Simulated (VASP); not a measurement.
**TlBiS2: what moves the LDA gap besides the functional**

How far does the LDA gap of TlBiS2 depend on cutoff, mesh and cell? The starting structure is a measured crystal structure from the Crystallography Open Database. The atoms were first relaxed with LDA in that cell, in a run that isn't shown, and the relaxed structure is the one below.

Method: Kohn-Sham DFT with plane waves and PAW; LDA, in VASP 6.6.1.

### 1. Starting point

The structure is trigonal, space group R-3m (No. 166). The conventional cell has a = 4.104 Å, b = 4.104 Å, c = 21.872 Å, α = 90.00°, β = 90.00°, γ = 120.00°. Nearest to Bi lie 6 S at 2.84 Å. Tl has 6 S at 3.15 Å nearest. Nearest to S lie 3 Bi at 2.84 Å and 3 Tl at 3.15 Å. Farther neighbours and most contacts between anions are not listed.

### 2. Reference bands

The input, INCAR:

```
SYSTEM = TlBiS2
PREC = Accurate
ENCUT = 350
EDIFF = 1E-06
NELM = 100
ISMEAR = 0
SIGMA = 0.03
LREAL = .FALSE.
ALGO = Normal
GGA = CA
NBANDS = 34
LORBIT = 11
LWAVE = .FALSE.
LCHARG = .FALSE.
KPAR = 8
LASPH = .TRUE.
```

The input, POSCAR:

```
TlBiS2
1.0
    2.0520500000      1.1847516199      7.2906666667
   -2.0520500000      1.1847516199      7.2906666667
    0.0000000000     -2.3695032398      7.2906666667
Bi Tl S
1 1 2
Direct
    0.0000000000      0.0000000000      0.0000000000
    0.5000000000      0.5000000000      0.5000000000
    0.7382295288      0.7382295288      0.7382295288
    0.2617704712      0.2617704712      0.2617704712
```

The input, KPOINTS:

```
Automatic mesh
0
Gamma
6 6 6
0 0 0
```

The input, KPOINTS_OPT:

```
Line mode
10
Line-mode
Reciprocal
  0.00000000   0.00000000   0.00000000 GAMMA
  0.50000000   0.00000000   0.00000000 L

  0.50000000   0.00000000   0.00000000 L
  0.50000000   0.18427138  -0.18427138 B1

  0.81572862   0.50000000   0.18427138 B
  0.50000000   0.50000000   0.50000000 Z

  0.50000000   0.50000000   0.50000000 Z
  0.00000000   0.00000000   0.00000000 GAMMA

  0.00000000   0.00000000   0.00000000 GAMMA
  0.34213569   0.00000000  -0.34213569 X

  0.65786431   0.34213569   0.00000000 Q
  0.50000000   0.50000000   0.00000000 F

  0.50000000   0.50000000   0.00000000 F
  0.65786431   0.65786431   0.18427138 P1

  0.65786431   0.65786431   0.18427138 P1
  0.50000000   0.50000000   0.50000000 Z

  0.50000000   0.00000000   0.00000000 L
  0.81572862   0.34213569   0.34213569 P
```

The projector-augmented-wave data sets are Bi_d, Tl_d and S (LDA family, release 64).

Started as:

```bash
mpirun -np 8 vasp_std
```

The program printed:

```text
[banner, memory and clock lines left out]
running    8 mpi-ranks, on    1 nodes
 distrk:  each k-point on    1 cores,    8 groups
 distr:  one band on    1 cores,    1 groups

 POSCAR found type information on POSCAR BiTlS
 POSCAR found :  3 types and       4 ions
|                                                                             |
|           W    W    AA    RRRRR   N    N  II  N    N   GGGG   !!!           |
|           W    W   A  A   R    R  NN   N  II  NN   N  G    G  !!!           |
|           W    W  A    A  R    R  N N  N  II  N N  N  G       !!!           |
|           W WW W  AAAAAA  RRRRR   N  N N  II  N  N N  G  GGG   !            |
|           WW  WW  A    A  R   R   N   NN  II  N   NN  G    G                |
|           W    W  A    A  R    R  N    N  II  N    N   GGGG   !!!           |
|                                                                             |
|     For optimal performance we recommend to set                             |
|       NCORE = 2 up to number-of-cores-per-socket                            |
|     NCORE specifies how many cores store one orbital (NPAR=cpu/NCORE).      |
|     This setting can greatly improve the performance of VASP for DFT.       |
|     The default, NCORE=1 might be grossly inefficient on modern             |
|     multi-core architectures or massively parallel machines. Do your        |
|     Unfortunately you need to use the default for GW and RPA                |
|     calculations (for HF NCORE is supported but not extensively tested      |
|     yet).                                                                   |
|                                                                             |

 LDA part: xc-table for (Slater(with rela. corr.)+CA(PZ))
 , standard interpolation
 POSCAR, INCAR and KPOINTS ok, starting setup
 FFT: planning ... GRIDC
 FFT: planning ... GRID_SOFT
 FFT: planning ... GRID
 WAVECAR not read
 entering main loop
       N       E                     dE             d eps       ncg     rms          rms(c)
DAV:   1     0.271880743988E+03    0.27188E+03   -0.15110E+04  2184   0.878E+02
DAV:   2     0.630437998061E+01   -0.26558E+03   -0.25211E+03  2346   0.264E+02
DAV:   3    -0.186042088160E+02   -0.24909E+02   -0.24503E+02  2628   0.870E+01
DAV:   4    -0.193521709391E+02   -0.74796E+00   -0.74656E+00  2640   0.162E+01
DAV:   5    -0.193779465331E+02   -0.25776E-01   -0.25773E-01  3204   0.293E+00    0.690E+00
DAV:   6    -0.184420105514E+02    0.93594E+00   -0.19902E+00  2948   0.639E+00    0.497E+00
DAV:   7    -0.184456780745E+02   -0.36675E-02   -0.37188E-01  2678   0.198E+00    0.261E+00
DAV:   8    -0.184375993064E+02    0.80788E-02   -0.35301E-02  2750   0.109E+00    0.278E-01
DAV:   9    -0.184357063224E+02    0.18930E-02   -0.73972E-03  2798   0.423E-01    0.136E-01
DAV:  10    -0.184357948382E+02   -0.88516E-04   -0.79406E-04  2600   0.106E-01    0.689E-02
DAV:  11    -0.184358147161E+02   -0.19878E-04   -0.10942E-04  2622   0.433E-02    0.530E-02
DAV:  12    -0.184358109544E+02    0.37617E-05   -0.11511E-05  2696   0.163E-02    0.161E-02
DAV:  13    -0.184358107015E+02    0.25288E-06   -0.23323E-06  2446   0.536E-03
   1 F= -.18435811E+02 E0= -.18435811E+02  d E =-.830577E-08
 Start KPOINTS_OPT (optional k-point list driver)
k-point batch [1-32\90]
       N       E                     dE             ncg
DAV:   1     0.156028639745E+04   -0.21045E+05     2192
DAV:   2    -0.690856596418E+04   -0.84689E+04     2342
DAV:   3    -0.768679070168E+04   -0.77822E+03     2706
DAV:   4    -0.771039571651E+04   -0.23605E+02     2512
DAV:   5    -0.771118621120E+04   -0.79049E+00     3164
DAV:   6    -0.771120327341E+04   -0.17062E-01     2694
DAV:   7    -0.771120407251E+04   -0.79910E-03     3336
DAV:   8    -0.771120408007E+04   -0.75596E-05     1996
DAV:   9    -0.771120408030E+04   -0.23354E-06     1928
[...]
k-point batch [65-90\90]
       N       E                     dE             ncg
DAV:   1     0.722392520806E+04   -0.20317E+05     1784
DAV:   2     0.418364599277E+03   -0.68056E+04     1932
DAV:   3    -0.195523615705E+03   -0.61389E+03     2146
DAV:   4    -0.213123670873E+03   -0.17600E+02     2118
DAV:   5    -0.213705807373E+03   -0.58214E+00     2550
DAV:   6    -0.213721612874E+03   -0.15806E-01     2304
DAV:   7    -0.213722285160E+03   -0.67229E-03     2704
DAV:   8    -0.213722288863E+03   -0.37025E-05     1672
DAV:   9    -0.213722289095E+03   -0.23262E-06     1592
```

Run time: 62 s. Hardware: 8 MPI ranks of Intel Xeon Platinum 8259CL at 2.50GHz (Skylake/Cascade Lake), shared host; peak memory 2.5 GiB.

Lines that name or quote the potential files are left out of all logs, and their timing lines are given in words.

From OUTCAR (step 2):

```text
ion  position               nearest neighbor table
   1  0.000  0.000  0.000-   3 2.84   3 2.84   4 2.84   4 2.84   3 2.84   4 2.84
   2  0.500  0.500  0.500-   4 3.15   4 3.15   3 3.15   3 3.15   4 3.15   3 3.15
   3  0.738  0.738  0.738-   1 2.84   1 2.84   1 2.84   2 3.15   2 3.15   2 3.15
   4  0.262  0.262  0.262-   1 2.84   1 2.84   1 2.84   2 3.15   2 3.15   2 3.15

  LATTYP: Found a trigonal (rhomboedric) cell.
 ALAT       =     7.6660528336
 COS(alpha) =     0.8566946987

 Subroutine GETGRP returns: Found 12 space group operations
 (whereof 12 operations were pure point group operations)

The static configuration has the point symmetry D_3d.

 Found     32 irreducible k-points:

   k-points           NKPTS =     32   k-points in BZ     NKDIM =     32   number of bands    NBANDS=     34

   dimension x,y,z NGX =    48 NGY =   48 NGZ =   48
   dimension x,y,z NGXF=    96 NGYF=   96 NGZF=   96

   ENCUT  =  350.0 eV  25.72 Ry    5.07 a.u.  11.69 11.69 11.69*2*pi/ulx,y,z

   NELECT =      40.0000    total number of electrons

 k-points in reciprocal lattice and weights: Automatic mesh
   0.00000000  0.00000000  0.00000000       0.005
   0.16666667 -0.00000000  0.00000000       0.028
   0.33333333 -0.00000000  0.00000000       0.028
   0.50000000 -0.00000000  0.00000000       0.014
   0.16666667  0.16666667  0.00000000       0.028
   0.33333333  0.16666667 -0.00000000       0.056
   0.50000000  0.16666667  0.00000000       0.056
  -0.33333333  0.16666667  0.00000000       0.056
  -0.16666667  0.16666667  0.00000000       0.028
[...]
-0.33333333  0.50000000  0.33333333       0.028
   0.50000000  0.50000000  0.50000000       0.005

 average (electrostatic) potential at core
       1-106.0398       2 -83.7288       3 -86.4357       4 -86.4357

 E-fermi :   5.3137

 k-point     1 :       0.0000    0.0000    0.0000
  band No.  band energies     occupation
    ...
     16       2.9683      2.00000
     17       2.9683      2.00000
     18       3.5650      2.00000
     19       3.5650      2.00000
     20       5.2195      1.99999
     21       5.4078      0.00001
     22       6.9954      0.00000
     23       6.9954      0.00000
     24      10.5860      0.00000
     25      11.3699      0.00000
    ...

 k-point     2 :       0.1667   -0.0000    0.0000
  band No.  band energies     occupation
    ...
     16       2.5538      2.00000
     17       2.8944      2.00000
     18       3.5025      2.00000
     19       3.7338      2.00000
     20       4.3219      2.00000
     21       6.5499      0.00000
     22       7.5067      0.00000
     23       7.8575      0.00000
     24       9.3640      0.00000
     25      10.1079      0.00000
    ...

 k-point     3 :       0.3333   -0.0000    0.0000
  band No.  band energies     occupation
    ...
     16       1.9713      2.00000
     17       2.6669      2.00000
     18       3.2982      2.00000
     19       3.3897      2.00000
     20       3.8969      2.00000
     21       7.0480      0.00000
     22       7.5315      0.00000
     23       8.2249      0.00000
     24       9.2511      0.00000
     25      10.0687      0.00000
    ...

  Total       -1.7361664     -1.7361664     -1.9250584      0.0000000     -0.0000000      0.0000000
  in kB      -26.1558102    -26.1558102    -29.0015193      0.0000000     -0.0000000      0.0000000
  external PRESSURE =     -27.1043799 kB  Pullay stress =       0.0000000 kB

  energy-cutoff  :      350.00
  volume of cell :      106.35
      direct lattice vectors                 reciprocal lattice vectors
     2.052050000  1.184751620  7.290666667     0.243658780  0.140676462  0.045720556
    -2.052050000  1.184751620  7.290666667    -0.243658780  0.140676462  0.045720556
     0.000000000 -2.369503240  7.290666667     0.000000000 -0.281352925  0.045720556

 POSITION                                       TOTAL-FORCE (eV/Angst)
 -----------------------------------------------------------------------------------
      0.00000      0.00000      0.00000         0.000000      0.000000      0.000000
      0.00000      0.00000     10.93600        -0.000000      0.000000      0.000000
      0.00000      0.00000     16.14656         0.000000      0.000000     -0.000259
      0.00000      0.00000      5.72544         0.000000     -0.000000      0.000259
 -----------------------------------------------------------------------------------
    total drift:                                0.000000      0.000000     -0.000000

  FREE ENERGIE OF THE ION-ELECTRON SYSTEM (eV)
  ---------------------------------------------------
  free  energy   TOTEN  =       -18.4358107015 eV

  energy  without entropy=      -18.4358106932  energy(sigma->0) =      -18.43581070

 total charge
# of ion       s       p       d       tot
------------------------------------------
    1        1.639   1.005   9.972  12.617
    2        1.274   0.207   9.656  11.137
    3        1.358   2.299   0.000   3.657
    4        1.358   2.299   0.000   3.657
--------------------------------------------------
tot          5.630   5.810  19.628  31.068

[... 3 further parts left out ...]
```

Spin-orbit coupling is off here; with elements this heavy it can split and shift levels by tenths of an eV, and by up to about 1 eV where a band edge is a 6p state. At this level the cell is under a tension of 2.7 GPa, so at these settings it is away from equilibrium.

The reference gap is 0.188 eV.

### 3. Bands with cell and atoms relaxed by LDA

Against step 2 the input has another starting structure. The cell comes from a relaxation at this level, not shown (100.87 Å³).

INCAR is that of step 2.

The input, POSCAR:

```
TlBiS2
1.0
    2.0290441808      1.1714692040      7.0724609436
   -2.0290441808      1.1714692040      7.0724609436
    0.0000000000     -2.3429384080      7.0724609436
Bi Tl S
1 1 2
Direct
    0.0000000000      0.0000000000      0.0000000000
    0.5000000000      0.5000000000      0.5000000000
    0.7402175096      0.7402175096      0.7402175096
    0.2597824904      0.2597824904      0.2597824904
```

KPOINTS is that of step 2.

The input, KPOINTS_OPT:

```
Line mode
10
Line-mode
Reciprocal
  0.00000000   0.00000000   0.00000000 GAMMA
  0.50000000   0.00000000   0.00000000 L

  0.50000000   0.00000000   0.00000000 L
  0.50000000   0.18495733  -0.18495733 B1

  0.81504267   0.50000000   0.18495733 B
  0.50000000   0.50000000   0.50000000 Z

  0.50000000   0.50000000   0.50000000 Z
  0.00000000   0.00000000   0.00000000 GAMMA

  0.00000000   0.00000000   0.00000000 GAMMA
  0.34247866   0.00000000  -0.34247866 X

  0.65752134   0.34247866   0.00000000 Q
  0.50000000   0.50000000   0.00000000 F

  0.50000000   0.50000000   0.00000000 F
  0.65752134   0.65752134   0.18495733 P1

  0.65752134   0.65752134   0.18495733 P1
  0.50000000   0.50000000   0.50000000 Z

  0.50000000   0.00000000   0.00000000 L
  0.81504267   0.34247866   0.34247866 P
```

Started as:

```bash
mpirun -np 8 vasp_std
```

The program printed:

```text
[banner, memory and clock lines left out]
running    8 mpi-ranks, on    1 nodes
[...]
[... a notice as in an earlier step ...]

 LDA part: xc-table for (Slater(with rela. corr.)+CA(PZ))
 , standard interpolation
 POSCAR, INCAR and KPOINTS ok, starting setup
[...]
entering main loop
       N       E                     dE             d eps       ncg     rms          rms(c)
DAV:   1     0.273878031649E+03    0.27388E+03   -0.15209E+04  2184   0.883E+02
DAV:   2     0.540693988749E+01   -0.26847E+03   -0.25560E+03  2338   0.266E+02
DAV:   3    -0.186256947408E+02   -0.24033E+02   -0.23658E+02  2624   0.861E+01
DAV:   4    -0.193332518806E+02   -0.70756E+00   -0.70633E+00  2584   0.160E+01
[...]
DAV:  11    -0.184778059218E+02   -0.18024E-04   -0.90286E-05  2710   0.380E-02    0.471E-02
DAV:  12    -0.184778009873E+02    0.49345E-05   -0.12779E-05  2662   0.171E-02    0.161E-02
DAV:  13    -0.184778008063E+02    0.18102E-06   -0.23304E-06  2366   0.526E-03
   1 F= -.18477801E+02 E0= -.18477787E+02  d E =-.282374E-04
 Start KPOINTS_OPT (optional k-point list driver)
k-point batch [1-32\90]
       N       E                     dE             ncg
DAV:   1     0.233271836077E+04   -0.20518E+05     2176
DAV:   2    -0.624187776415E+04   -0.85746E+04     2356
DAV:   3    -0.702121130174E+04   -0.77933E+03     2608
DAV:   4    -0.704404230277E+04   -0.22831E+02     2608
DAV:   5    -0.704482492802E+04   -0.78263E+00     3062
DAV:   6    -0.704484771986E+04   -0.22792E-01     2796
DAV:   7    -0.704484858076E+04   -0.86089E-03     3158
DAV:   8    -0.704484858765E+04   -0.68903E-05     2118
DAV:   9    -0.704484858795E+04   -0.30490E-06     1878
[...]
k-point batch [65-90\90]
       N       E                     dE             ncg
DAV:   1     0.785101287633E+04   -0.20035E+05     1776
DAV:   2     0.917435318896E+03   -0.69336E+04     1896
DAV:   3     0.272454789858E+03   -0.64498E+03     2154
DAV:   4     0.253256375367E+03   -0.19198E+02     2152
DAV:   5     0.252600125920E+03   -0.65625E+00     2606
DAV:   6     0.252587605745E+03   -0.12520E-01     2270
DAV:   7     0.252587150981E+03   -0.45476E-03     2704
DAV:   8     0.252587148583E+03   -0.23977E-05     1646
DAV:   9     0.252587148368E+03   -0.21540E-06     1496
```

Wall time 65 s (8 MPI ranks); peak memory 2.6 GiB; 7.4 min of CPU time.

OUTCAR, selected parts (step 3):

```text
  Total       -0.2150207     -0.2150207     -0.2161561      0.0000000      0.0000000     -0.0000000
  in kB       -3.4154396     -3.4154396     -3.4334745      0.0000000      0.0000000     -0.0000000
  external PRESSURE =      -3.4214512 kB  Pullay stress =       0.0000000 kB

 POSITION                                       TOTAL-FORCE (eV/Angst)
 -----------------------------------------------------------------------------------
      0.00000      0.00000      0.00000         0.000000     -0.000000      0.000000
      0.00000      0.00000     10.60869         0.000000     -0.000000      0.000000
      0.00000      0.00000     15.70548         0.000000      0.000000     -0.001727
      0.00000      0.00000      5.51190         0.000000     -0.000000      0.001727
 -----------------------------------------------------------------------------------
    total drift:                                0.000000      0.000000     -0.000000

  FREE ENERGIE OF THE ION-ELECTRON SYSTEM (eV)
  ---------------------------------------------------
  free  energy   TOTEN  =       -18.4778008063 eV

  energy  without entropy=      -18.4777725689  energy(sigma->0) =      -18.47778669

[... 1 part as in an earlier step ...]

[... 2 further parts left out ...]
[key lines of the parts left out:]
E-fermi :   5.9821
```

With cell and atoms relaxed by LDA the gap is 0.079 eV, -0.110 eV from the reference.

### 4. Bands with no band path

Against step 2 the input has no band path (also changed: NBANDS).

INCAR, as its differences from that of step 3:

```diff
@@ -10,3 +10,3 @@
 GGA = CA
-NBANDS = 34
+NBANDS = 26
 LORBIT = 11
```

The input, POSCAR:

```
TlBiS2
1.0
    2.0520500000      1.1847516199      7.2906666667
   -2.0520500000      1.1847516199      7.2906666667
    0.0000000000     -2.3695032398      7.2906666667
Bi Tl S
1 1 2
Direct
    0.0000000000      0.0000000000      0.0000000000
    0.5000000000      0.5000000000      0.5000000000
    0.7382295288      0.7382295288      0.7382295288
    0.2617704712      0.2617704712      0.2617704712
```

KPOINTS is that of step 3.

Started as:

```bash
mpirun -np 8 vasp_std
```

The program printed:

```text
[... set-up lines as in an earlier step ...]
 entering main loop
       N       E                     dE             d eps       ncg     rms          rms(c)
DAV:   1     0.276636051473E+03    0.27664E+03   -0.16061E+04  1664   0.116E+03
DAV:   2     0.442942386366E+01   -0.27221E+03   -0.26647E+03  1880   0.325E+02
DAV:   3    -0.186504311067E+02   -0.23080E+02   -0.22738E+02  2012   0.100E+02
DAV:   4    -0.193560606377E+02   -0.70563E+00   -0.70408E+00  1968   0.191E+01
[...]
DAV:  11    -0.184358223099E+02   -0.29919E-04   -0.15507E-04  1968   0.654E-02    0.439E-02
DAV:  12    -0.184358110040E+02    0.11306E-04   -0.34123E-05  2094   0.364E-02    0.118E-02
DAV:  13    -0.184358107093E+02    0.29464E-06   -0.52498E-06  1832   0.101E-02
   1 F= -.18435811E+02 E0= -.18435811E+02  d E =-.827390E-08
```

Elapsed: 21 s, on 8 MPI ranks; peak memory 2.2 GiB.

OUTCAR, selected parts (step 4):

```text
  Total       -1.7395894     -1.7395894     -1.9295851      0.0000000      0.0000000      0.0000000
  in kB      -26.2073787    -26.2073787    -29.0697154      0.0000000      0.0000000      0.0000000
  external PRESSURE =     -27.1614909 kB  Pullay stress =       0.0000000 kB

 POSITION                                       TOTAL-FORCE (eV/Angst)
 -----------------------------------------------------------------------------------
      0.00000      0.00000      0.00000        -0.000000      0.000000      0.000000
      0.00000      0.00000     10.93600         0.000000      0.000000      0.000000
      0.00000      0.00000     16.14656        -0.000000     -0.000000     -0.000162
      0.00000      0.00000      5.72544        -0.000000      0.000000      0.000162
 -----------------------------------------------------------------------------------
    total drift:                                0.000000      0.000000     -0.000000

  FREE ENERGIE OF THE ION-ELECTRON SYSTEM (eV)
  ---------------------------------------------------
  free  energy   TOTEN  =       -18.4358107093 eV

  energy  without entropy=      -18.4358107011  energy(sigma->0) =      -18.43581071

[... 1 part as in an earlier step ...]

[... 2 further parts left out ...]
[key lines of the parts left out:]
E-fermi :   5.3137
```

With no band path the gap is 0.188 eV, +0.000 eV from the reference, read on the mesh alone.

(Continued in part 2 of 2.)

[Lines on the potential files, build, host, timing and source positions are cut from VASP's logs without a mark.]

[Logs are printed without paths, hosts, clocks, repeated set-up lines and the standing remarks that a program may print on its own settings, such as how far it seeks lower states.]

[Hosts, paths, dates, database ids (printed as entryN), source tags and the programs' standing remarks are cut or masked in the printed files.]
